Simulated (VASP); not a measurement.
BN (zinc blende): the cohesive energy from VASP (plane waves, PAW) at several levels of theory. Atoms are spin-polarised in a large box without symmetry, with the spin fixed by Hund's rule, and may not be in the lowest state of each functional; no zero-point energy is added.

| level | cohesive energy (eV/atom) | error against measurement |
|---|---|---|
| LDA | 8.12 | +20.1 % |
| PBE | 6.93 | +2.5 % |
| PBEsol | 7.39 | +9.4 % |
| SCAN | 6.83 | +1.0 % |

Measured: 6.76 eV/atom at 0 K (as given by Daniel Mejia-Rodriguez et al., Physical Review B (2018), arXiv:1807.09216; static lattice: zero-point vibration energy added).

The cell of the LDA run:

```xyz
2
Lattice="0.0000 1.7921 1.7921 1.7921 0.0000 1.7921 1.7921 1.7921 0.0000" Properties=species:S:1:pos:R:3 pbc="T T T"
B      0.0000     0.0000     0.0000
N      0.8960     0.8960     0.8960
```

Only levels that ran to the end are used. Left out are those held back, those with too coarse a band path, GW runs whose mesh misses a band edge, hybrids' fits of cells that aren't cubic and levels without matching references; a question may draw on a part of the rest.
